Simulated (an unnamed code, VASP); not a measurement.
# SrPb2N2 in two plane-wave programs, part 2 of 3

Wanted: the spread between two codes on one cell, functional and k mesh.  The structure shown is the end of the VASP relaxation below.

VASP 6.6.1 and the unnamed code.

So far: Starting point; VASP: relaxation, LDA.

### Step 3. The unnamed code: single point, LDA

Level of this step: the unnamed code beside VASP: Kohn-Sham DFT, plane waves, LDA (unnamed code).

The unnamed code runs on its default PAW (the set named soft_2) files.

The same cell, functional (in two slightly different forms), mesh and smearing now go to the unnamed code, which takes its cutoff from its data sets.

input.yaml reads:

```yaml
crystal:
  lattice:
    - [3.58242795, 0.0, 0.0]
    - [-1.79121398, 3.10247361, 0.0]
    - [0.0, 0.0, 30.29232296]
  atoms:
    - { symbol: Pb, position: [0.33333333, 0.66666667, 0.74047247] }
    - { symbol: Pb, position: [0.66666667, 0.33333333, 0.5534455] }
    - { symbol: Pb, position: [0.33333333, 0.66666667, 0.4465545] }
    - { symbol: Pb, position: [0.66666667, 0.33333333, 0.25952753] }
    - { symbol: "N", position: [0.66666667, 0.33333333, 0.69896466] }
    - { symbol: "N", position: [0.33333333, 0.66666667, 0.59484285] }
    - { symbol: "N", position: [0.66666667, 0.33333333, 0.40515715] }
    - { symbol: "N", position: [0.33333333, 0.66666667, 0.30103534] }
    - { symbol: Sr, position: [0.0, 0.0, 0.64690478] }
    - { symbol: Sr, position: [0.0, 0.0, 0.35309522] }
hamiltonian:
  xc: lda
  pseudopotentials: { kind: paw }
kpoints:
  mp_grid: { grid: [9, 9, 1] }
scf:
  occupations: { method: gaussian, width: 0.05 }
  n_extra_bands: 6
efield:
  axis: 3
  dipole_correction: true
  ramp_width: 0.04
output:
  forces: true
  eigenvalues: true
```

On the command line:

```
dft run input.yaml --threads 4 --pin off --max-ram 9216MiB --backend cpu --events-out ev --progress --plain --runs-dir out
```

Numbers of over 12 decimals in the logs are rounded to 6 here.

The log of the run:

```text
scf.n_extra_bands = 6 over 48 filled bands (N_el = 96.0): the run solves 54 bands
Engine: dft, x86_64-unknown-linux-gnu
Pseudopotentials: kind: paw
Pseudopotential: Pb, paw, valence charge 14, recommended cutoff 420 eV (normal), Pb.paw
Pseudopotential: N, paw, valence charge 5, recommended cutoff 420 eV (normal), N.paw
Pseudopotential: Sr, paw, valence charge 10, recommended cutoff 420 eV (normal), Sr.paw
Functional definition: SPW92
  exchange = slater_x
  correlation = pw_c
Crystal: 10 atoms, lattice volume = 336.681 Å³
Basis set: ecut = 420 eV, 6467 PW (Γ)
Bands: 54, of which v1, the nominal top of the filled ones, is band 48 counted from 1 (47 counted from 0)
Symmetry: 6 space group operations
k-points: 12 of 81 (time reversal used)
Non-local potential: Pb, projectors of the file, l = 0: 2, l = 1: 2, l = 2: 2, l = 3: 2
Non-local potential: N, projectors of the file, l = 0: 2, l = 1: 2, l = 2: 1
Non-local potential: Sr, projectors of the file, l = 0: 3, l = 1: 2, l = 2: 2
PAW form: soft (Blöchl's): semilocal exchange-correlation on the pseudo side does not see the compensation charge
PAW frozen core: Pb, regenerated for the run's functional, and the local potential with it (the file was generated under x = pbe(κ = 0.804, μ = 0.219515), c = pbe(β = 0.066725))
PAW frozen core: N, regenerated for the run's functional, and the local potential with it (the file was generated under x = pbe(κ = 0.804, μ = 0.219515), c = pbe(β = 0.066725))
PAW frozen core: Sr, regenerated for the run's functional, and the local potential with it (the file was generated under x = pbe(κ = 0.804, μ = 0.219515), c = pbe(β = 0.066725))
PAW one-centre angular grid: Pb, 590 points (default); XC on 64 Gauss nodes
PAW one-centre angular grid: N, 110 points (default); XC on 64 Gauss nodes
PAW one-centre angular grid: Sr, 110 points (default); XC on 64 Gauss nodes
Initial density: superposition of atomic densities (neutral atoms: chi_scale 0, normalization atom), corrected by the library's trained network
Initial wavefunctions: pseudopotential atomic-orbital guess
Functional: x = slater, c = lda
SCF iter   1: F=—  HF=-54795.497183 eV  |F-HF|=—  |Δ(HF+E_count)|=         —  Δρ=9.15e-3  dr2=3.68e-1  ethr=1.77e-3  p=0.000 e·Å  D=9.07e-14 V/Å  ΔV_dip=-0.00 eV  dr2_dipole=2.79e-8  V_vac-E_F(+/−)=4.24/4.24 eV  ⟨swp⟩=11.2  Hψ=3638  notcnv=0
efield: sawtooth ramp at fractional position 0.9800 (placed from the atoms, in the widest stretch of the axis that holds none; the zero of the levels goes with the place), width 0.0400; the density the first Hamiltonian is built on has a dipole p = 0.000 e·Å; the dipole correction subtracts the counter field D = 9.07e-14 V/Å, which shifts the + side's vacuum level by -0.00 eV against the − side's; the planar-averaged density in the ramp window peaks in size at 2.6e-6 e/Å³
preconditioner: auto → Resta (q_TF=auto, 2.213 Å⁻¹)  ε∞=2.9  [insulator: Δε(μ)=0.704 eV  Ē_g=13.944 eV  σ=0.050 eV  W_gap=1.00  n_scr=74 (ndim 8)  ℏωp=19.4 eV  f_vac=0.400  D(μ)=0.00/eV (n_scr^D=0)  ε∞_Penn≈2.9  vacuum switching on, ρ_ref=1.4e-2 e/Å³]
SCF iter   2: F=—  HF=-54795.426878 eV  |F-HF|=—  |Δ(HF+E_count)|=   7.03e-2  Δρ=4.71e-3  dr2=1.23e-1  ethr=3.83e-4  p=-0.000 e·Å  D=-3.19e-5 V/Å  ΔV_dip=0.00 eV  dr2_dipole=1.95e-7  V_vac-E_F(+/−)=4.24/4.24 eV  ⟨swp⟩=2.9  Hψ=1078  notcnv=0  defer=23
SCF iter   3: F=—  HF=-54795.412649 eV  |F-HF|=—  |Δ(HF+E_count)|=   1.42e-2  Δρ=2.04e-3  dr2=1.86e-2  ethr=1.28e-4  p=0.000 e·Å  D=2.58e-5 V/Å  ΔV_dip=-0.00 eV  dr2_dipole=1.71e-7  V_vac-E_F(+/−)=4.10/4.10 eV  ⟨swp⟩=2.7  Hψ=864  notcnv=0  defer=23
SCF iter   4: F=—  HF=-54795.410299 eV  |F-HF|=—  |Δ(HF+E_count)|=   2.35e-3  Δρ=8.95e-4  dr2=2.82e-3  ethr=1.94e-5  p=-0.000 e·Å  D=-2.54e-5 V/Å  ΔV_dip=0.00 eV  dr2_dipole=1.13e-7  V_vac-E_F(+/−)=4.14/4.14 eV  ⟨swp⟩=2.0  Hψ=724  notcnv=0  defer=23
SCF iter   5: F=—  HF=-54795.410065 eV  |F-HF|=—  |Δ(HF+E_count)|=   2.33e-4  Δρ=4.32e-4  dr2=1.35e-3  ethr=2.93e-6  p=0.000 e·Å  D=1.16e-4 V/Å  ΔV_dip=-0.00 eV  dr2_dipole=2.81e-6  V_vac-E_F(+/−)=4.12/4.12 eV  ⟨swp⟩=2.0  Hψ=810  notcnv=0  defer=23
SCF iter   6: F=—  HF=-54795.409912 eV  |F-HF|=—  |Δ(HF+E_count)|=   1.54e-4  Δρ=9.46e-5  dr2=3.17e-5  ethr=1.41e-6  p=-0.000 e·Å  D=-5.51e-5 V/Å  ΔV_dip=0.00 eV  dr2_dipole=7.23e-7  V_vac-E_F(+/−)=4.13/4.13 eV  ⟨swp⟩=2.0  Hψ=776  notcnv=0  defer=23
SCF iter   7: F=—  HF=-54795.410138 eV  |F-HF|=—  |Δ(HF+E_count)|=   2.27e-4  Δρ=4.77e-5  dr2=1.75e-5  ethr=3.30e-8  p=0.000 e·Å  D=1.29e-4 V/Å  ΔV_dip=-0.00 eV  dr2_dipole=3.81e-6  V_vac-E_F(+/−)=4.13/4.13 eV  ⟨swp⟩=2.9  Hψ=1372  notcnv=0  defer=22
SCF iter   8: F=—  HF=-54795.410138 eV  |F-HF|=—  |Δ(HF+E_count)|=   1.68e-7  Δρ=3.42e-5  dr2=1.16e-5  ethr=1.82e-8  p=-0.000 e·Å  D=-1.09e-4 V/Å  ΔV_dip=0.00 eV  dr2_dipole=2.76e-6  V_vac-E_F(+/−)=4.13/4.13 eV  ⟨swp⟩=2.0  Hψ=774  notcnv=0  defer=22
SCF iter   9: F=—  HF=-54795.410138 eV  |F-HF|=—  |Δ(HF+E_count)|=   8.09e-7  Δρ=1.54e-5  dr2=2.00e-6  ethr=1.20e-8  p=-0.000 e·Å  D=-4.24e-5 V/Å  ΔV_dip=0.00 eV  dr2_dipole=4.26e-7  V_vac-E_F(+/−)=4.13/4.13 eV  ⟨swp⟩=1.7  Hψ=647  notcnv=0  defer=22
SCF iter  10: F=—  HF=-54795.410137 eV  |F-HF|=—  |Δ(HF+E_count)|=   1.14e-7  Δρ=4.16e-6  dr2=1.36e-7  ethr=2.08e-9  p=-0.000 e·Å  D=-1.23e-5 V/Å  ΔV_dip=0.00 eV  dr2_dipole=2.93e-8  V_vac-E_F(+/−)=4.13/4.13 eV  ⟨swp⟩=2.0  Hψ=718  notcnv=0  defer=22
SCF iter  11: F=-54795.410137 eV  HF=-54795.410137 eV  |F-HF|=3.50e-9  |Δ(HF+E_count)|=   2.87e-9  Δρ=1.12e-6  dr2=6.07e-9  ethr=1.04e-10  p=-0.000 e·Å  D=-1.76e-6 V/Å  ΔV_dip=0.00 eV  dr2_dipole=7.21e-10  V_vac-E_F(+/−)=4.13/4.13 eV  ⟨swp⟩=14.8  Hψ=3229  notcnv=0
SCF 1 converged in 11 iterations: F = -54795.410137 eV  dr2 = 6.07e-9
  greatest PAW one-centre occupation: 0.987 electrons in one spin orbital (limit 2), on the Sr atom at site 9 (counted from 0), in its partial waves of l = 0
SCF converged after 11 iterations
Free energy (F): -54795.410137 eV
Harris-Foulkes:  -54795.410137 eV  (|F-HF|=3.50e-9)
Internal energy: -54795.410137 eV  (E = F + TS)
E sigma→0 (E₀):  -54795.410137 eV
Fermi energy:    4.343682 eV
Dipole field:    D = 0.000026 V/Å  (p = 0.000048 e·Å, saw-weighted, corrected)
Work function:   Φ+ = 4.1295 eV   Φ− = 4.1303 eV
Levels:          The Fermi level and band energies are counted from a zero that moves with the ramp; work functions are not
--- Per-component energies (eV) ---
  E_band       = -788.966909
  E_kinetic    = 2165.081918
  E_local      = -74754.733584  (includes V_loc(G=0)·N_el)
  E_nonlocal   = 2018.381595
  E_hartree    = 36229.452127
  E_xc         = -1458.301754
  E_vxc        = -1162.720660  (∫ρ·V_xc dr)
  E_paw        = -46076.164176  (= ΣΔE_a)
  E_vpaw       = -1513.886875  (= ΣTr[D̂ρ^β])
  E_aug_tail   = 0.000544  (compensation charges beyond the density's cutoff)
  E_efield     = 0.000000  (sawtooth field / dipole correction)
  E_vefield    = 0.000000  (∫n·V_field dr)
  E_ewald      = 27080.275599
  E_core_change = 0.597593  (= ΣΔE_core)
  E_smearing   = -0.000000  (= −TS)
  E_closure    = -0.000000  (closes the sum)
  Σ components = -54795.410137   (vs F -54795.410137, Δ=0.00e0)
--- Forces (eV/Å), atoms counted from 1 ---
  atom   1  Pb     0.00000000     0.00000000    -0.11536907
  atom   2  Pb     0.00000000    -0.00000000     0.12151727
  atom   3  Pb    -0.00000000     0.00000000    -0.12150117
  atom   4  Pb     0.00000000    -0.00000000     0.11536506
  atom   5  N      0.00000000     0.00000000     0.05201750
  atom   6  N      0.00000000     0.00000000    -0.04119686
  atom   7  N      0.00000000     0.00000000     0.04118266
  atom   8  N      0.00000000    -0.00000000    -0.05201359
  atom   9  Sr     0.00000000     0.00000000     0.00555309
  atom  10  Sr     0.00000000    -0.00000000    -0.00551287
  max |Σ_I F_I| component: 4.20e-5 eV/Å
--- Band table (eV; the first three rows and the last of 12) ---
  k-point 0: bands = [... 44 lower, 3.1679, 3.1679, 3.3540, 3.9396, 4.7471, 5.2972, 5.4852, 7.3100, ... 2 higher]
  k-point 1: bands = [... 44 lower, 3.0361, 3.0786, 3.5246, 3.9296, 5.4005, 5.6870, 5.7406, 7.5264, ... 2 higher]
  k-point 2: bands = [... 44 lower, 2.7672, 3.0840, 3.2652, 3.7419, 6.0086, 6.3392, 6.5430, 7.1520, ... 2 higher]
  k-point 11: bands = [... 44 lower, 2.7163, 2.7163, 2.8069, 2.8069, 5.6020, 6.3593, 6.4027, 7.1719, ... 2 higher]
```

Elapsed: 6.7 s, on 4 threads of Intel Xeon Platinum 8375C at 2.90GHz (Ice Lake), shared host; peak memory 0.83 GiB.

Reading the cycles: dr2 is the Hartree energy of the density residual (eV), the measure of convergence; HF is the Harris–Foulkes estimate of the energy, which meets the free energy F at convergence.

### Step 4. Differences

Known differences besides the PAW data sets themselves: the two LDA forms differ slightly; the data sets hold 96 valence electrons in the unnamed code (default PAW (the set named soft_2) files) and 56 in VASP; the cutoff is 420 eV in the unnamed code and 400 eV in VASP (PREC = Normal); the unnamed code makes its cores anew for this functional, VASP keeps those of its LDA data sets. Total energies have different zeros and are not compared.

Both answers:

```
              quantity  unnamed  VASP  difference
gap on the k mesh (eV)   0.807  0.783      +0.025
```

At this near-relaxed geometry the largest component of a force difference is 121 meV/Å.

### Step 5. Further runs

The difference is large enough to ask for its cause, so further runs change the set-up of one program at a time, as the table lists.

```
                                                           run  r.m.s. force difference (meV/Å)
                                                      as above                               46
cores kept as stored, as VASP does, whose cores stay as stored                               45
                      unnamed's larger PAW set (cutoff 900 eV)                               43
                   norm-conserving potentials (cutoff 1143 eV)                               29
```

Wall times of the further runs, in the table's order: the unnamed code 6.5 s, the unnamed code 32 s and the unnamed code 28 s, on 4 threads of Intel Xeon Platinum 8375C at 2.90GHz (Ice Lake), shared host.

### Step 6. The unnamed code: band structure, LDA

The same path points are solved in both programs, so levels can be compared one by one.

input.yaml reads:

```yaml
crystal:
  lattice:
    - [3.582427952, 0.0, 0.0]
    - [-1.791213976, 3.102473613, 0.0]
    - [0.0, 0.0, 30.2923229587]
  atoms:
    - { symbol: Pb, position: [0.333333333, 0.666666667, 0.7404724685] }
    - { symbol: Pb, position: [0.666666667, 0.333333333, 0.5534455013] }
    - { symbol: Pb, position: [0.333333333, 0.666666667, 0.4465544987] }
    - { symbol: Pb, position: [0.666666667, 0.333333333, 0.2595275315] }
    - { symbol: "N", position: [0.666666667, 0.333333333, 0.6989646626] }
    - { symbol: "N", position: [0.333333333, 0.666666667, 0.5948428478] }
    - { symbol: "N", position: [0.666666667, 0.333333333, 0.4051571522] }
    - { symbol: "N", position: [0.333333333, 0.666666667, 0.3010353374] }
    - { symbol: Sr, position: [0.0, 0.0, 0.6469047834] }
    - { symbol: Sr, position: [0.0, 0.0, 0.3530952166] }
hamiltonian:
  xc: lda
  pseudopotentials: { kind: paw }
kpoints:
  mp_grid: { grid: [9, 9, 1] }
  band_path:
    path:
      - [0.0, 0.0, 0.0]
      - [0.03846, 0.0, 0.0]
      - [0.07692, 0.0, 0.0]
      - [0.15385, 0.0, 0.0]
      - [0.19231, 0.0, 0.0]
      - [0.26923, 0.0, 0.0]
      - [0.30769, 0.0, 0.0]
      - [0.34615, 0.0, 0.0]
      - [0.42308, 0.0, 0.0]
      - [0.46154, 0.0, 0.0]
      - [0.5, 0.0, 0.0]
      - [0.48718, 0.02564, 0.0]
      - [0.47436, 0.05128, 0.0]
      - [0.44872, 0.10256, 0.0]
      - [0.4359, 0.12821, 0.0]
      - [0.41026, 0.17949, 0.0]
      - [0.39744, 0.20513, 0.0]
      - [0.37179, 0.25641, 0.0]
      - [0.35897, 0.28205, 0.0]
      - [0.34615, 0.30769, 0.0]
      - [0.33333, 0.33333, 0.0]
      - [0.30769, 0.30769, 0.0]
      - [0.25641, 0.25641, 0.0]
      - [0.23077, 0.23077, 0.0]
      - [0.20513, 0.20513, 0.0]
      - [0.15385, 0.15385, 0.0]
      - [0.12821, 0.12821, 0.0]
      - [0.07692, 0.07692, 0.0]
      - [0.05128, 0.05128, 0.0]
      - [0.0, 0.0, 0.0]
    npoints: 1
scf:
  occupations: { method: gaussian, width: 0.05 }
  n_extra_bands: 11
efield:
  axis: 3
  dipole_correction: true
  ramp_width: 0.04
output:
  forces: true
  eigenvalues: true
```

The log of the run:

```text
[...]
Crystal: 10 atoms, lattice volume = 336.681 Å³
Basis set: ecut = 420 eV, 6467 PW (Γ)
Bands: 59, of which v1, the nominal top of the filled ones, is band 48 counted from 1 (47 counted from 0)
Symmetry: 6 space group operations
k-points: 12 of 81 (time reversal used)
[...]
k-point 0: bands = [... 44 lower, 3.1679, 3.1679, 3.3539, 3.9396, 4.7471, 5.2973, 5.4852, 7.3100, ... 7 higher]
  k-point 1: bands = [... 44 lower, 3.0361, 3.0786, 3.5246, 3.9296, 5.4004, 5.6870, 5.7406, 7.5263, ... 7 higher]
  k-point 2: bands = [... 44 lower, 2.7672, 3.0840, 3.2652, 3.7418, 6.0086, 6.3392, 6.5431, 7.1519, ... 7 higher]
  k-point 11: bands = [... 44 lower, 2.7162, 2.7162, 2.8068, 2.8070, 5.6019, 6.3593, 6.4028, 7.1718, ... 7 higher]
[key lines of the parts left out:]
SCF converged after 10 iterations
Free energy (F): -54795.410137 eV
Fermi energy:    4.343640 eV
Dipole field:    D = 0.000070 V/Å  (p = 0.000130 e·Å, saw-weighted, corrected)
Work function:   Φ+ = 4.1287 eV   Φ− = 4.1308 eV
```

It took 15 s on 4 threads; peak memory 1 GiB; 45 s of CPU time.

[end of part 2 of 3]

[Lines on the potential files, build, host, timing and source positions are cut from VASP's logs without a mark.]

[Logs are printed without paths, hosts, clocks, repeated set-up lines and the standing remarks that a program may print on its own settings, such as how far it seeks lower states.]

[Hosts, paths, dates, database ids (printed as entryN), source tags and the programs' standing remarks are cut or masked in the printed files.]
